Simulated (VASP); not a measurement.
# LuNi3 (Pm-3m) in VASP: settings compared, part 2 of 2

VASP 6.6.1. The steps go on from the part before.

## (4) Single point, PBEsol, collinear spin, ferromagnetic start

INCAR

```
PREC = Accurate
ENCUT = 520
EDIFF = 1E-7
ISMEAR = -1
SIGMA = 0.15
LREAL = F
LASPH = T
NELM = 150
ALGO = Normal
ISIF = 2
LWAVE = F
LCHARG = T
ISPIN = 2
MAGMOM = 0 2 2 2
LORBIT = 11
LMAXMIX = 4
GGA = PS
LELF = T
LVHAR = T
NBANDS = 40
```

KPOINTS

```
Automatic mesh
0
Gamma
  6 6 6
```

POSCAR

```
LuNi3
1.0
    3.7901450000      0.0000000000      0.0000000000
    0.0000000000      3.7901450000      0.0000000000
    0.0000000000      0.0000000000      3.7901450000
Lu Ni
1 3
Direct
    0.0000000000      0.0000000000      0.0000000000
    0.0000000000      0.5000000000      0.5000000000
    0.5000000000      0.0000000000      0.5000000000
    0.5000000000      0.5000000000      0.0000000000
```

Potentials or basis: VASP PAW PBE potentials, release 64 (Lu, Ni).

Run with:

```
$ cat potpaw_PBE.64/Lu/POTCAR potpaw_PBE.64/Ni/POTCAR > POTCAR
$ mpirun -np 1 vasp_std > vasp.out
```

OUTCAR:

```text
PREC = Accurate
   ENCUT = 520
   EDIFF = 1E-7
   ISMEAR = -1
   LREAL = F
   LASPH = T
   NELM = 150
   ISIF = 2
   ISPIN = 2
   LORBIT = 11
   GGA = PS

 ion  position               nearest neighbor table
   1  0.000  0.000  0.000-   2 2.68   3 2.68   4 2.68   2 2.68   3 2.68   2 2.68   4 2.68   2 2.68
                             3 2.68   4 2.68   3 2.68   4 2.68
   2  0.000  0.500  0.500-   1 2.68   3 2.68   4 2.68   1 2.68   4 2.68   1 2.68   3 2.68   1 2.68
                             3 2.68   4 2.68   4 2.68   3 2.68
   3  0.500  0.000  0.500-   1 2.68   2 2.68   4 2.68   1 2.68   4 2.68   2 2.68   4 2.68   4 2.68
                             1 2.68   2 2.68   1 2.68   2 2.68
   4  0.500  0.500  0.000-   1 2.68   2 2.68   3 2.68   2 2.68   3 2.68   1 2.68   3 2.68   3 2.68
                             1 2.68   2 2.68   2 2.68   1 2.68

  LATTYP: Found a simple cubic cell.
 ALAT       =     3.7901450000

  Lattice vectors:
[... 1885 lines left out ...]

  FORCE on cell =-STRESS in cart. coord.  units (eV):
  Direction    XX          YY          ZZ          XY          YZ          ZX
  --------------------------------------------------------------------------------------
  -------------------------------------------------------------------------------------
  Total       -1.4875058     -1.4875058     -1.4875058     -0.0000000     -0.0000000     -0.0000000
  in kB      -43.7725428    -43.7725428    -43.7725428     -0.0000000     -0.0000000     -0.0000000
  external PRESSURE =     -43.7725428 kB  Pullay stress =       0.0000000 kB

 VOLUME and BASIS-vectors are now :
 -----------------------------------------------------------------------------
  energy-cutoff  :      520.00
  volume of cell :       54.45
      direct lattice vectors                 reciprocal lattice vectors
     3.790145000  0.000000000  0.000000000     0.263842149  0.000000000  0.000000000
     0.000000000  3.790145000  0.000000000     0.000000000  0.263842149  0.000000000
     0.000000000  0.000000000  3.790145000     0.000000000  0.000000000  0.263842149

 POSITION                                       TOTAL-FORCE (eV/Angst)
 -----------------------------------------------------------------------------------
      0.00000      0.00000      0.00000         0.000000      0.000000      0.000000
      0.00000      1.89507      1.89507         0.000000      0.000000      0.000000
      1.89507      0.00000      1.89507         0.000000      0.000000      0.000000
      1.89507      1.89507      0.00000         0.000000      0.000000      0.000000
 -----------------------------------------------------------------------------------
    total drift:                                0.000000      0.000000      0.000000

  FREE ENERGIE OF THE ION-ELECTRON SYSTEM (eV)
  ---------------------------------------------------
  free  energy   TOTEN  =       -24.7208748366 eV

  energy  without entropy=      -24.4486527007  energy(sigma->0) =      -24.58476377

 total charge

# of ion       s       p       d       f       tot
--------------------------------------------------
    1        2.367   6.122   1.115  14.042  23.645
    2        0.496   0.389   8.378   0.000   9.263
    3        0.496   0.389   8.378   0.000   9.263
    4        0.496   0.389   8.378   0.000   9.263
--------------------------------------------------
tot          3.854   7.289  26.249  14.042  51.433

 magnetization (x)

# of ion       s       p       d       f       tot
--------------------------------------------------
    1       -0.000  -0.000  -0.000  -0.000  -0.000
    2       -0.000  -0.000   0.000   0.000   0.000
    3       -0.000  -0.000   0.000   0.000   0.000
    4       -0.000  -0.000   0.000   0.000   0.000
--------------------------------------------------
tot         -0.000  -0.000   0.001  -0.000   0.001
```

OSZICAR:

```text
N       E                     dE             d eps       ncg     rms          rms(c)
DAV:   1     0.355123704635E+03    0.35512E+03   -0.21395E+04  4352   0.406E+03
DAV:   2     0.170340849186E+02   -0.33809E+03   -0.31492E+03  3448   0.536E+02
DAV:   3    -0.267192057553E+02   -0.43753E+02   -0.41653E+02  3424   0.148E+02
DAV:   4    -0.291303388914E+02   -0.24111E+01   -0.23910E+01  4160   0.365E+01
DAV:   5    -0.292077695731E+02   -0.77431E-01   -0.77399E-01  4000   0.567E+00    0.264E+01
DAV:   6    -0.428589872555E+02   -0.13651E+02   -0.75188E+01  4384   0.166E+02    0.434E+01
DAV:   7    -0.258209829175E+02    0.17038E+02   -0.58792E+01  4288   0.113E+02    0.850E+00
DAV:   8    -0.246960047007E+02    0.11250E+01   -0.91494E+00  3744   0.310E+01    0.264E+00
DAV:   9    -0.247209096519E+02   -0.24905E-01   -0.96168E-01  4136   0.922E+00    0.161E+00
DAV:  10    -0.247155520953E+02    0.53576E-02   -0.15171E-01  5224   0.719E+00    0.813E-01
DAV:  11    -0.247203904491E+02   -0.48384E-02   -0.52749E-02  3696   0.197E+00    0.287E-01
DAV:  12    -0.247208409169E+02   -0.45047E-03   -0.48311E-03  4432   0.115E+00    0.104E-01
DAV:  13    -0.247209031485E+02   -0.62232E-04   -0.42549E-04  4560   0.239E-01    0.808E-02
DAV:  14    -0.247208751493E+02    0.27999E-04   -0.20406E-04  4280   0.483E-01    0.253E-02
DAV:  15    -0.247208745065E+02    0.64287E-06   -0.44668E-05  4456   0.688E-02    0.101E-02
DAV:  16    -0.247208748412E+02   -0.33471E-06   -0.51960E-06  3992   0.410E-02    0.580E-03
DAV:  17    -0.247208748366E+02    0.45984E-08   -0.85824E-07  4584   0.242E-02
   1 F= -.24720875E+02 E0= -.24584764E+02  d E =-.272222E+00  mag=     0.0004
```

Wall time 1.7 min (1 thread of Intel Xeon Platinum 8259CL at 2.50GHz (Skylake/Cascade Lake), shared host); peak memory 0.23 GiB.

Results:

```
Free energy                                           : -24.7209 eV
Pressure                                              : -4.4 GPa
Net moment                                            : 0.00 μB per cell
Valence electrons inside the program's atomic spheres : Lu 23.64; Ni 9.26
```

Caveat: the cell stands under tension; the moments typed at the start vanished in this run; the PAW data sets were made with another functional, which shifts forces and pressure a little.
